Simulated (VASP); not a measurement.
# BaCuGe (Amm2) in VASP: single point with r2SCAN

Aim: the single point of BaCuGe with r2SCAN.

Everything below comes from runs of VASP 6.6.1. Logs are shortened: lines on timing, memory, paths and dates and some standing lists are left out, and cuts for length are marked.

**1. The cell of the first run**

It takes space group Amm2 (No. 38, orthorhombic). Conventional cell: a = 5.046 Å, b = 4.234 Å, c = 7.334 Å, α = 90.00°, β = 90.00°, γ = 90.00°. Ba (site symmetry mm2) has 6 Cu at 3.37 to 3.89 Å and 6 Ge at 3.37 to 3.89 Å and 6 Ba at 4.23 Å within 4.4 Å. Within 1.9 Å of Cu (site symmetry mm2) lie 1 Ge at 1.42 Å. Ge (site symmetry mm2) has 1 Cu at 1.42 Å within 1.9 Å.

**2. Single point, r2SCAN (shortest bond scaled by 0.58)**

The input, POSCAR:

```
BaCuGe
1.0
    4.2343221827      0.0000000000      0.0000000000
   -2.1171610913      3.6670305780      0.0000000000
    0.0000000000      0.0000000000      5.0455039300
Ba Cu Ge
1 1 1
Direct
    0.0000000000      0.0000000000      0.0000000000
    0.1933333333      0.5966666667      0.5000000000
    0.8066666667      0.4033333333      0.5000000000
```

The input, INCAR.step1:

```
PREC = Accurate ; ENCUT = 520
ISMEAR = -1 ; SIGMA = 0.05
LREAL = F ; LASPH = T
NELM = 100 ; NBANDS = 24
GGA = PE ; ALGO = Normal
EDIFF = 1E-4 ; LWAVE = T
LCHARG = F
```

The input, INCAR.step2:

```
PREC = Accurate ; ENCUT = 520
EDIFF = 1E-7 ; ISMEAR = -1
SIGMA = 0.05 ; LREAL = F
LASPH = T ; NELM = 100
ALGO = Normal ; ISIF = 2
LWAVE = F ; LCHARG = F
METAGGA = R2SCAN ; LMIXTAU = T
NBANDS = 24 ; ISTART = 1
```

The input, KPOINTS:

```
Automatic mesh
0
Gamma
  8 8 6
```

Potentials or basis: VASP PAW PBE potentials, release 64 (Ba_sv, Cu, Ge_d).

Started as:

```console
$ cat potpaw_PBE.64/Ba_sv/POTCAR potpaw_PBE.64/Cu/POTCAR potpaw_PBE.64/Ge_d/POTCAR > POTCAR
$ cp INCAR.step1 INCAR
$ mpirun -np 1 vasp_std > vasp.out
$ cp INCAR.step2 INCAR
$ mpirun -np 1 vasp_std > vasp.out
```

OUTCAR:

```text
PREC = Accurate
   ENCUT = 520
   EDIFF = 1E-7
   ISMEAR = -1
   LREAL = F
   LASPH = T
   NELM = 100
   ISIF = 2
   METAGGA = R2SCAN
   ISTART = 1

 ion  position               nearest neighbor table
   1  0.000  0.000  0.000-   2 3.37   2 3.37   3 3.37   3 3.37   3 3.37   3 3.37   2 3.37   2 3.37

   2  0.193  0.597  0.500-   3 1.42   1 3.37   1 3.37   1 3.37   1 3.37
   3  0.807  0.403  0.500-   2 1.42   1 3.37   1 3.37   1 3.37   1 3.37

 -----------------------------------------------------------------------------
|                                                                             |
|           W    W    AA    RRRRR   N    N  II  N    N   GGGG   !!!           |
|           W    W   A  A   R    R  NN   N  II  NN   N  G    G  !!!           |
|           W    W  A    A  R    R  N N  N  II  N N  N  G       !!!           |
|           W WW W  AAAAAA  RRRRR   N  N N  II  N  N N  G  GGG   !            |
|           WW  WW  A    A  R   R   N   NN  II  N   NN  G    G                |
|           W    W  A    A  R    R  N    N  II  N    N   GGGG   !!!           |
|                                                                             |
|     The distance between some ions is very small. Please check the          |
|     nearest-neighbor list in the OUTCAR file.                               |
|     I HOPE YOU KNOW WHAT YOU ARE DOING!                                     |
|                                                                             |
 -----------------------------------------------------------------------------

  LATTYP: Found a hexagonal cell.
 ALAT       =     4.2343221827
 C/A-ratio  =     1.1915729867

  Lattice vectors:

 A1 = (   4.2343221827,   0.0000000000,   0.0000000000)
 A2 = (  -2.1171610913,   3.6670305780,   0.0000000000)
 A3 = (   0.0000000000,   0.0000000000,   5.0455039300)

Analysis of symmetry for initial positions (statically):
=====================================================================
 Subroutine PRICEL returns:
 Original cell was already a primitive cell.

 Routine SETGRP: Setting up the symmetry group for a
 hexagonal supercell.

 Subroutine GETGRP returns: Found  4 space group operations
 (whereof  4 operations were pure point group operations)
 out of a pool of 24 trial point group operations.

The static configuration has the point symmetry C_2v.

Analysis of symmetry for dynamics (positions and initial velocities):
=====================================================================
 Subroutine PRICEL returns:
 Original cell was already a primitive cell.

[... 109 lines left out ...]
   EDIFF  = 0.1E-06   stopping-criterion for ELM
   LREAL  =      F    real-space projection
   EDIFFG = 0.1E-05   stopping-criterion for IOM
   NSW    =      0    number of steps for IOM
   IBRION =     -1    ionic relax: 0-MD 1-quasi-New 2-CG
   NFREE  =      0    steps in history (QN), initial steepest desc. (CG)
   ISIF   =      2    stress and relaxation
   ISYM   =      2    0-nonsym 1-usesym 2-fastsym
   POTIM  = 0.5000    time-step for ionic-motion
   TEBEG  =    0.0;   TEEND  =   0.0 temperature during run
   PSTRESS=    0.0 pullay stress
   NELECT =      35.0000    total number of electrons
   NUPDOWN=      -1.0000    fix difference up-down
   EMIN   =  10.00;   EMAX   =-10.00  energy-range for DOS
   EFERMI =   0.00;   METHOD = LEGACY
   ISMEAR =    -1;   SIGMA  =   0.05  broadening in eV -4-tet -1-fermi 0-gaus
   EFERMI_NEDOS =   21; number of points for ismear=-14 and -15
   IALGO  =     38    algorithm
   IMIX   =      4    mixing-type and parameters
     AMIX     =   0.40;   BMIX     =  1.00
     AMIX_MAG =   1.60;   BMIX_MAG =  1.00
  volume/ion in A,a.u.               =      26.11       176.23
  Fermi-wavevector in a.u.,A,eV,Ry     =   1.251497  2.364987 21.310057  1.566245
  Thomas-Fermi vector in A             =   2.385442
   LORBIT       =      0    0 simple, 1 ext, 2 COOP (PROOUT), +10 PAW based schemes
   METAGGA = R2SCAN    functional components
   LHFCALC =     F    Hartree Fock is set to
   AEXX    =    0.0000 exact exchange contribution
   IVDW    =     0    specifies the selected vdW correction
   LEPSILON=     F    determine dielectric tensor
   LRPA    =     F    only Hartree local field effects (RPA)
 non-spin polarized calculation
  energy-cutoff  :      520.00
  volume of cell :       78.34
 maximum number of plane-waves:      2138
   NGX = 15   NGY = 15   NGZ = 19

 number of electron      34.9999991 magnetization

 Free energy of the ion-electron system (eV)
  ---------------------------------------------------
  ext. energy  EPLUGINS =         0.00000000
  ---------------------------------------------------
  free energy    TOTEN  =       -39.26851059 eV

  energy without entropy =      -39.25750705  energy(sigma->0) =      -39.26300882

 E-fermi :   3.9661     XC(G=0): -10.1746

 val. band max:        3.9643127197   @ k =  -0.3750   0.2500   0.1667
 cond. band min:       3.9661567740   @ k =   0.2500  -0.0000   0.3333
 fundamental gap:      0.0018440543
 Fermi energy:         3.9661428267

 k-point     1 :       0.0000    0.0000    0.0000
  band No.  band energies     occupation
      1     -24.8997      2.00000
      2     -23.2512      2.00000
      3     -22.6502      2.00000
      4     -22.6112      2.00000
      5     -21.6607      2.00000
      6     -21.6536      2.00000
[... 637 lines left out ...]
     23       9.2027      0.00000
     24       9.3653      0.00000

 [... further k-points ...]

------------------------ aborting loop because EDIFF is reached ----------------------------------------

  FORCE on cell =-STRESS in cart. coord.  units (eV):
  Direction    XX          YY          ZZ          XY          YZ          ZX
  --------------------------------------------------------------------------------------
  -------------------------------------------------------------------------------------
  Total       41.7263442     16.1225901      1.6127557     22.1735015      0.0000000      0.0000000
  in kB      853.3318177    329.7178174     32.9819396    453.4630261      0.0000000      0.0000000
  external PRESSURE =     405.3438582 kB  Pullay stress =       0.0000000 kB

 VOLUME and BASIS-vectors are now :
 -----------------------------------------------------------------------------
  energy-cutoff  :      520.00
  volume of cell :       78.34
      direct lattice vectors                 reciprocal lattice vectors
     4.234322183  0.000000000  0.000000000     0.236165307  0.136350104  0.000000000
    -2.117161091  3.667030578  0.000000000     0.000000000  0.272700208  0.000000000
     0.000000000  0.000000000  5.045503930     0.000000000  0.000000000  0.198196258

 POSITION                                       TOTAL-FORCE (eV/Angst)
 -----------------------------------------------------------------------------------
      0.00000      0.00000      0.00000         0.105795      0.061081      0.000000
     -0.44460      2.18799      2.52275        35.033126     20.226385      0.000000
      2.56176      1.47904      2.52275       -35.138921    -20.287465      0.000000
 -----------------------------------------------------------------------------------
    total drift:                                0.001785      0.000611     -0.000000

  FREE ENERGIE OF THE ION-ELECTRON SYSTEM (eV)
  ---------------------------------------------------
  free  energy   TOTEN  =       -39.2685105894 eV

  energy  without entropy=      -39.2575070520  energy(sigma->0) =      -39.26300882
```

Run time: 4.2 min. Hardware: 1 thread of Intel Xeon 6975P-C (Granite Rapids), shared host; peak memory 0.33 GiB.

Results:

| Property | Result |
| --- | --- |
| Free energy | -39.2685 eV |
| Pressure | 40.5 GPa |
| Largest force | 40.575 eV/Å |
| Band gap on the k mesh | zero (an odd number of electrons rules out a gap without spin polarisation) |

Forces on the atoms (eV/Å):
```
Ba    0.106   0.061   0.000
Cu   35.033  20.226   0.000
Ge  -35.139 -20.287   0.000
```

Caveat: the cell differs from its parent crystal (shortest bond scaled by 0.58); atoms lie so close that the PAW spheres overlap strongly, which falsifies energies and pressures; the stress differs along the axes, from 3 to 85 GPa; the PAW data sets were made with another functional, which shifts forces and pressure a little; spin-orbit coupling is left out, which moves the levels of the heavy elements.
